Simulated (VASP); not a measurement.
**AlP: GW quasiparticle gap**

Wanted: how far GW moves the Kohn-Sham levels of AlP. The cell is of the zinc-blende type, one of the forms listed for this formula. The start is a cell from a database of measured crystal structures.

Calculated with VASP 6.6.1; PBE; plane waves and PAW (P_GW, Al_GW), in the first sound run; inputs show where later runs differ.

Report form: the programs' logs are mostly left out.

The database entry behind the starting cell differs from later determinations by our own check (0.1 to 0.3 % short, probably kX units), so it need not match the best structure at ambient conditions.

### Step 1. Set-up

The structure is cubic, space group F-43m (No. 216). Conventional cell: a = 5.451 Å, b = 5.451 Å, c = 5.451 Å, α = 90.00°, β = 90.00°, γ = 90.00°. Nearest to P lie 4 Al at 2.36 Å. Nearest to Al lie 4 P at 2.36 Å. Farther neighbours are not listed.

As a file:

```cif
data_structure
_symmetry_space_group_name_H-M 'F-43m'
_symmetry_Int_Tables_number 216
_cell_length_a 5.4510
_cell_length_b 5.4510
_cell_length_c 5.4510
_cell_angle_alpha 90.000
_cell_angle_beta 90.000
_cell_angle_gamma 90.000
_cell_volume 161.97
loop_
_atom_site_label
_atom_site_type_symbol
_atom_site_symmetry_multiplicity
_atom_site_Wyckoff_symbol
_atom_site_fract_x
_atom_site_fract_y
_atom_site_fract_z
_atom_site_occupancy
P1 P 4 c 0.25000 0.25000 0.25000 1
Al1 Al 4 a 0.00000 0.00000 0.00000 1
```

### Step 2. Empty bands, functional PBE

ALGO = Exact makes the empty bands from the converged ground state in one step. LOPTICS writes the k-derivatives of the orbitals (WAVEDER), which give the long-wavelength limit of the screening.

INCAR reads:

```
SYSTEM = AlP
PREC = Accurate
ENCUT = 300
ISMEAR = 0
SIGMA = 0.01
LREAL = .FALSE.
GGA = PE
NBANDS = 128
ALGO = Exact
NELM = 1
LWAVE = .TRUE.
LCHARG = .FALSE.
LOPTICS = .TRUE.
NEDOS = 1000
CSHIFT = 0.1
```

POSCAR reads:

```
AlP
1.0
    0.0000000000      2.7255000000      2.7255000000
    2.7255000000      0.0000000000      2.7255000000
    2.7255000000      2.7255000000      0.0000000000
P Al
1 1
Direct
    0.7500000000      0.7500000000      0.7500000000
    0.0000000000      0.0000000000      0.0000000000
```

KPOINTS reads:

```
Automatic mesh
0
Gamma
6 6 6
0 0 0
```

The projector-augmented-wave data sets are P_GW and Al_GW (PBE family, release 64).

The run is started by

```bash
$ mpirun -np 8 vasp_std
```

The job ended after 8.2 s (8 MPI ranks of AMD EPYC 7R13 (Zen 3), shared host; peak memory 0.76 GiB).

The gap is read on the k-mesh alone, so it is an upper bound where the band edges lie off the mesh.

Numbers from this step:

```yaml
gap_on_the_k_mesh: 1.570 eV
least_direct_gap_on_the_k_mesh: 3.343 eV
```

WAVECAR now holds 128 bands for 8 electrons. Its independent-particle dielectric tensor has xx, yy, zz = 9.5, 9.5, 9.5 on this mesh, which isn't tested for convergence in mesh or bands and lacks local fields.

### Step 3. G0W0, functional PBE, start PBE

This step: G0W0 on PBE; plane waves and PAW (P_GW, Al_GW) (VASP 6.6.1).

G0W0 keeps orbitals and screening fixed and shifts each of the lowest NBANDSGW levels once.

INCAR reads:

```
SYSTEM = AlP
PREC = Accurate
ENCUT = 300
ISMEAR = 0
SIGMA = 0.01
LREAL = .FALSE.
GGA = PE
NBANDS = 128
ALGO = EVGW0
NELMGW = 1
ENCUTGW = 120
NOMEGA = 64
PRECFOCK = Fast
NBANDSGW = 16
LWAVE = .FALSE.
LCHARG = .FALSE.
```

POSCAR is that of step 2.

KPOINTS is that of step 2.

The run is started by

```bash
$ mpirun -np 8 vasp_std
```

The job ended after 3.3 min (8 MPI ranks; peak memory 1.6 GiB).

Numbers from this step:

* quasiparticle gap on the mesh: 2.285 eV
* smallest direct quasiparticle gap on the mesh: 4.282 eV
* gap of the starting orbitals on the mesh: 1.570 eV

GW takes the gap from 1.570 to 2.285 eV. The value holds for 128 bands, ENCUTGW = 120 eV and this mesh, and isn't shown to be converged in them.

### Step 4. Orbitals for another starting point

This step: PBE; plane waves and PAW (P_GW, Al_GW) (VASP 6.6.1).

A hybrid converges faster from good orbitals, so a cheap PBE run writes WAVECAR first.

INCAR reads:

```
SYSTEM = AlP
PREC = Accurate
ENCUT = 300
EDIFF = 1E-05
NELM = 100
ISMEAR = 0
SIGMA = 0.01
LREAL = .FALSE.
ALGO = Normal
GGA = PE
NBANDS = 10
LORBIT = 11
LWAVE = .TRUE.
LCHARG = .FALSE.
KPAR = 8
```

POSCAR is that of step 3.

KPOINTS is that of step 3.

The run is started by

```bash
$ mpirun -np 8 vasp_std
```

Run time: 4.2 s. Hardware: 8 MPI ranks; peak memory 0.86 GiB.

This step gave:

```yaml
free_energy_toten: -10.36 eV
fermi_energy: 3.961 eV
pressure: 2.575 GPa
gap_on_the_k_mesh: 1.571 eV
```

The run ends at a pressure of 2.57 GPa.

### Step 5. Another starting point, functional HSE with 0.08 exact exchange

This step: HSE with 0.08 exact exchange; plane waves and PAW (P_GW, Al_GW) (VASP 6.6.1).

To see how much the result owes to its start, the ground state is made again with HSE with 0.08 exact exchange. EDIFF is tight for accurate orbitals, and a narrow smearing avoids fractional occupations.

INCAR reads:

```
SYSTEM = AlP
PREC = Accurate
ENCUT = 300
EDIFF = 1E-08
NELM = 100
ISMEAR = 0
SIGMA = 0.01
LREAL = .FALSE.
ALGO = Normal
LHFCALC = .TRUE.
AEXX = 0.08
GGA = PE
LASPH = .TRUE.
NBANDS = 10
PRECFOCK = Fast
LORBIT = 11
LWAVE = .TRUE.
LCHARG = .FALSE.
KPAR = 8
HFSCREEN = 0.2
```

POSCAR is that of step 4.

KPOINTS is that of step 4.

The WAVECAR or CHGCAR of an earlier step is read.

The run is started by

```bash
$ mpirun -np 8 vasp_std
```

Wall time 84 s (8 MPI ranks); peak memory 1.6 GiB; 11 min of CPU time.

The PAW data sets were made with PBE, which is usual practice but a small mismatch for other functionals.

This step gave:

```yaml
free_energy_toten: -10.88 eV
fermi_energy: 3.821 eV
gap_on_the_k_mesh: 1.788 eV
least_direct_gap_on_the_k_mesh: 3.635 eV
```

### Step 6. Empty bands, functional HSE with 0.08 exact exchange

INCAR reads:

```
SYSTEM = AlP
PREC = Accurate
ENCUT = 300
ISMEAR = 0
SIGMA = 0.01
LREAL = .FALSE.
LHFCALC = .TRUE.
AEXX = 0.08
GGA = PE
LASPH = .TRUE.
NBANDS = 128
PRECFOCK = Fast
HFSCREEN = 0.2
ALGO = Exact
NELM = 1
LWAVE = .TRUE.
LCHARG = .FALSE.
LOPTICS = .TRUE.
NEDOS = 1000
CSHIFT = 0.1
```

POSCAR is that of step 5.

KPOINTS is that of step 5.

The WAVECAR or CHGCAR of an earlier step is read.

The run is started by

```bash
$ mpirun -np 8 vasp_std
```

The job ended after 12 min (8 MPI ranks; peak memory 1.7 GiB; 89 min of CPU time).

### Step 7. G0W0, functional HSE with 0.08 exact exchange, start HSE with 0.08 exact exchange

This step: G0W0 on HSE with 0.08 exact exchange; plane waves and PAW (P_GW, Al_GW) (VASP 6.6.1).

One pass of GW corrects the levels to first order, with G and W from the starting orbitals.

INCAR reads:

```
SYSTEM = AlP
PREC = Accurate
ENCUT = 300
ISMEAR = 0
SIGMA = 0.01
LREAL = .FALSE.
LHFCALC = .TRUE.
AEXX = 0.08
GGA = PE
LASPH = .TRUE.
NBANDS = 128
PRECFOCK = Fast
HFSCREEN = 0.2
ALGO = EVGW0
NELMGW = 1
ENCUTGW = 120
NOMEGA = 64
NBANDSGW = 16
LWAVE = .FALSE.
LCHARG = .FALSE.
```

POSCAR is that of step 6.

KPOINTS is that of step 6.

The run starts from files that an earlier step left in the folder.

The run is started by

```bash
$ mpirun -np 8 vasp_std
```

Elapsed: 3.5 min, on 8 MPI ranks; peak memory 2.2 GiB.

GW takes the gap from 1.788 to 2.390 eV. That is +105 meV against G0W0 on PBE. The value holds for 128 bands, ENCUTGW = 120 eV and this mesh, and isn't shown to be converged in them.

### Step 8. Another starting point, functional HSE with 0.16 exact exchange

This step: HSE with 0.16 exact exchange; plane waves and PAW (P_GW, Al_GW) (VASP 6.6.1).

To see how much the result owes to its start, the ground state is made again with HSE with 0.16 exact exchange. A small SIGMA keeps every occupation at zero or full.

INCAR reads:

```
SYSTEM = AlP
PREC = Accurate
ENCUT = 300
EDIFF = 1E-08
NELM = 100
ISMEAR = 0
SIGMA = 0.01
LREAL = .FALSE.
ALGO = Normal
LHFCALC = .TRUE.
AEXX = 0.16
GGA = PE
LASPH = .TRUE.
NBANDS = 10
PRECFOCK = Fast
LORBIT = 11
LWAVE = .TRUE.
LCHARG = .FALSE.
KPAR = 8
HFSCREEN = 0.2
```

POSCAR is that of step 7.

KPOINTS is that of step 7.

The run is started by

```bash
$ mpirun -np 8 vasp_std
```

The job ended after 1.7 min (8 MPI ranks; peak memory 1.6 GiB).

### Step 9. Empty bands, functional HSE with 0.16 exact exchange

The next step needs empty bands that the ground-state run didn't converge, so the Hamiltonian is diagonalised exactly for NBANDS bands, in a single step. LOPTICS writes the k-derivatives of the orbitals (WAVEDER), which give the long-wavelength limit of the screening.

INCAR reads:

```
SYSTEM = AlP
PREC = Accurate
ENCUT = 300
ISMEAR = 0
SIGMA = 0.01
LREAL = .FALSE.
LHFCALC = .TRUE.
AEXX = 0.16
GGA = PE
LASPH = .TRUE.
NBANDS = 128
PRECFOCK = Fast
HFSCREEN = 0.2
ALGO = Exact
NELM = 1
LWAVE = .TRUE.
LCHARG = .FALSE.
LOPTICS = .TRUE.
NEDOS = 1000
CSHIFT = 0.1
```

POSCAR is that of step 8.

KPOINTS is that of step 8.

The run starts from files that an earlier step left in the folder.

The run is started by

```bash
$ mpirun -np 8 vasp_std
```

The job ended after 14 min (8 MPI ranks; peak memory 1.7 GiB).

### Step 10. G0W0, functional HSE with 0.16 exact exchange, start HSE with 0.16 exact exchange

This step: G0W0 on HSE with 0.16 exact exchange; plane waves and PAW (P_GW, Al_GW) (VASP 6.6.1).

INCAR reads:

```
SYSTEM = AlP
PREC = Accurate
ENCUT = 300
ISMEAR = 0
SIGMA = 0.01
LREAL = .FALSE.
LHFCALC = .TRUE.
AEXX = 0.16
GGA = PE
LASPH = .TRUE.
NBANDS = 128
PRECFOCK = Fast
HFSCREEN = 0.2
ALGO = EVGW0
NELMGW = 1
ENCUTGW = 120
NOMEGA = 64
NBANDSGW = 16
LWAVE = .FALSE.
LCHARG = .FALSE.
```

POSCAR is that of step 9.

KPOINTS is that of step 9.

The WAVECAR or CHGCAR of an earlier step is read.

The run is started by

```bash
$ mpirun -np 8 vasp_std
```

Run time: 4.4 min. Hardware: 8 MPI ranks; peak memory 2.3 GiB; 35 min of CPU time.

GW takes the gap from 2.014 to 2.496 eV. That is +211 meV against G0W0 on PBE. The value holds for 128 bands, ENCUTGW = 120 eV and this mesh, and isn't shown to be converged in them.

### Step 11. Another starting point, functional HSE with 0.25 exact exchange

This step: HSE with 0.25 exact exchange; plane waves and PAW (P_GW, Al_GW) (VASP 6.6.1).

To see how much the result owes to its start, the ground state is made again with HSE with 0.25 exact exchange. EDIFF is tight for accurate orbitals, and a narrow smearing avoids fractional occupations.

INCAR reads:

```
SYSTEM = AlP
PREC = Accurate
ENCUT = 300
EDIFF = 1E-08
NELM = 100
ISMEAR = 0
SIGMA = 0.01
LREAL = .FALSE.
ALGO = Normal
LHFCALC = .TRUE.
AEXX = 0.25
GGA = PE
LASPH = .TRUE.
NBANDS = 10
PRECFOCK = Fast
LORBIT = 11
LWAVE = .TRUE.
LCHARG = .FALSE.
KPAR = 8
HFSCREEN = 0.2
```

POSCAR is that of step 10.

KPOINTS is that of step 10.

The run is started by

```bash
$ mpirun -np 8 vasp_std
```

The job ended after 1.7 min (8 MPI ranks; peak memory 1.6 GiB; 13 min of CPU time).

### Step 12. Empty bands, functional HSE with 0.25 exact exchange

INCAR reads:

```
SYSTEM = AlP
PREC = Accurate
ENCUT = 300
ISMEAR = 0
SIGMA = 0.01
LREAL = .FALSE.
LHFCALC = .TRUE.
AEXX = 0.25
GGA = PE
LASPH = .TRUE.
NBANDS = 128
PRECFOCK = Fast
HFSCREEN = 0.2
ALGO = Exact
NELM = 1
LWAVE = .TRUE.
LCHARG = .FALSE.
LOPTICS = .TRUE.
NEDOS = 1000
CSHIFT = 0.1
```

POSCAR is that of step 11.

KPOINTS is that of step 11.

The WAVECAR or CHGCAR of an earlier step is read.

The run is started by

```bash
$ mpirun -np 8 vasp_std
```

Run time: 11 min. Hardware: 8 MPI ranks; peak memory 1.8 GiB; 89 min of CPU time.

### Step 13. G0W0, functional HSE with 0.25 exact exchange, start HSE with 0.25 exact exchange

This step: G0W0 on HSE with 0.25 exact exchange; plane waves and PAW (P_GW, Al_GW) (VASP 6.6.1).

INCAR reads:

```
SYSTEM = AlP
PREC = Accurate
ENCUT = 300
ISMEAR = 0
SIGMA = 0.01
LREAL = .FALSE.
LHFCALC = .TRUE.
AEXX = 0.25
GGA = PE
LASPH = .TRUE.
NBANDS = 128
PRECFOCK = Fast
HFSCREEN = 0.2
ALGO = EVGW0
NELMGW = 1
ENCUTGW = 120
NOMEGA = 64
NBANDSGW = 16
LWAVE = .FALSE.
LCHARG = .FALSE.
```

POSCAR is that of step 12.

KPOINTS is that of step 12.

The WAVECAR or CHGCAR of an earlier step is read.

The run is started by

```bash
$ mpirun -np 8 vasp_std
```

The job ended after 3.6 min (8 MPI ranks; peak memory 2.3 GiB; 28 min of CPU time).

GW takes the gap from 2.276 to 2.615 eV. That is +330 meV against G0W0 on PBE. The value holds for 128 bands, ENCUTGW = 120 eV and this mesh, and isn't shown to be converged in them.

### Step 14. Another starting point, functional HSE with 0.33 exact exchange

This step: HSE with 0.33 exact exchange; plane waves and PAW (P_GW, Al_GW) (VASP 6.6.1).

To see how much the result owes to its start, the ground state is made again with HSE with 0.33 exact exchange. EDIFF is tight for accurate orbitals, and a narrow smearing avoids fractional occupations.

INCAR reads:

```
SYSTEM = AlP
PREC = Accurate
ENCUT = 300
EDIFF = 1E-08
NELM = 100
ISMEAR = 0
SIGMA = 0.01
LREAL = .FALSE.
ALGO = Normal
LHFCALC = .TRUE.
AEXX = 0.33
GGA = PE
LASPH = .TRUE.
NBANDS = 10
PRECFOCK = Fast
LORBIT = 11
LWAVE = .TRUE.
LCHARG = .FALSE.
KPAR = 8
HFSCREEN = 0.2
```

POSCAR is that of step 13.

KPOINTS is that of step 13.

The run is started by

```bash
$ mpirun -np 8 vasp_std
```

Wall time 2.1 min (8 MPI ranks); peak memory 1.6 GiB.

### Step 15. Empty bands, functional HSE with 0.33 exact exchange

INCAR reads:

```
SYSTEM = AlP
PREC = Accurate
ENCUT = 300
ISMEAR = 0
SIGMA = 0.01
LREAL = .FALSE.
LHFCALC = .TRUE.
AEXX = 0.33
GGA = PE
LASPH = .TRUE.
NBANDS = 128
PRECFOCK = Fast
HFSCREEN = 0.2
ALGO = Exact
NELM = 1
LWAVE = .TRUE.
LCHARG = .FALSE.
LOPTICS = .TRUE.
NEDOS = 1000
CSHIFT = 0.1
```

POSCAR is that of step 14.

KPOINTS is that of step 14.

The run starts from files that an earlier step left in the folder.

The run is started by

```bash
$ mpirun -np 8 vasp_std
```

The job ended after 14 min (8 MPI ranks; peak memory 1.8 GiB; 1.8 h of CPU time).

### Step 16. G0W0, functional HSE with 0.33 exact exchange, start HSE with 0.33 exact exchange

This step: G0W0 on HSE with 0.33 exact exchange; plane waves and PAW (P_GW, Al_GW) (VASP 6.6.1).

INCAR reads:

```
SYSTEM = AlP
PREC = Accurate
ENCUT = 300
ISMEAR = 0
SIGMA = 0.01
LREAL = .FALSE.
LHFCALC = .TRUE.
AEXX = 0.33
GGA = PE
LASPH = .TRUE.
NBANDS = 128
PRECFOCK = Fast
HFSCREEN = 0.2
ALGO = EVGW0
NELMGW = 1
ENCUTGW = 120
NOMEGA = 64
NBANDSGW = 16
LWAVE = .FALSE.
LCHARG = .FALSE.
```

POSCAR is that of step 15.

KPOINTS is that of step 15.

The run starts from files that an earlier step left in the folder.

The run is started by

```bash
$ mpirun -np 8 vasp_std
```

Run time: 4.4 min. Hardware: 8 MPI ranks; peak memory 2.3 GiB; 34 min of CPU time.

GW takes the gap from 2.514 to 2.719 eV. That is +435 meV against G0W0 on PBE. The value holds for 128 bands, ENCUTGW = 120 eV and this mesh, and isn't shown to be converged in them.

### Step 17. Another starting point, functional HSE with 0.42 exact exchange

This step: HSE with 0.42 exact exchange; plane waves and PAW (P_GW, Al_GW) (VASP 6.6.1).

To see how much the result owes to its start, the ground state is made again with HSE with 0.42 exact exchange. A small SIGMA keeps every occupation at zero or full.

INCAR reads:

```
SYSTEM = AlP
PREC = Accurate
ENCUT = 300
EDIFF = 1E-08
NELM = 100
ISMEAR = 0
SIGMA = 0.01
LREAL = .FALSE.
ALGO = Normal
LHFCALC = .TRUE.
AEXX = 0.42
GGA = PE
LASPH = .TRUE.
NBANDS = 10
PRECFOCK = Fast
LORBIT = 11
LWAVE = .TRUE.
LCHARG = .FALSE.
KPAR = 8
HFSCREEN = 0.2
```

POSCAR is that of step 16.

KPOINTS is that of step 16.

The run is started by

```bash
$ mpirun -np 8 vasp_std
```

Elapsed: 1.9 min, on 8 MPI ranks; peak memory 1.6 GiB.

(Continued in part 2 of 2.)

[Lines on the potential files, build, host, timing and source positions are cut from VASP's logs without a mark.]

[Logs are printed without paths, hosts, clocks, repeated set-up lines and the standing remarks that a program may print on its own settings, such as how far it seeks lower states.]

[Hosts, paths, dates, database ids (printed as entryN), source tags and the programs' standing remarks are cut or masked in the printed files.]

[Pressures printed for these runs are not shown converged in the cutoff: they can be off by several GPa and have the wrong sign.]

[In band tables of VASP the shares of atoms and orbitals are scaled to a sum of 1 inside the atoms' spheres.]
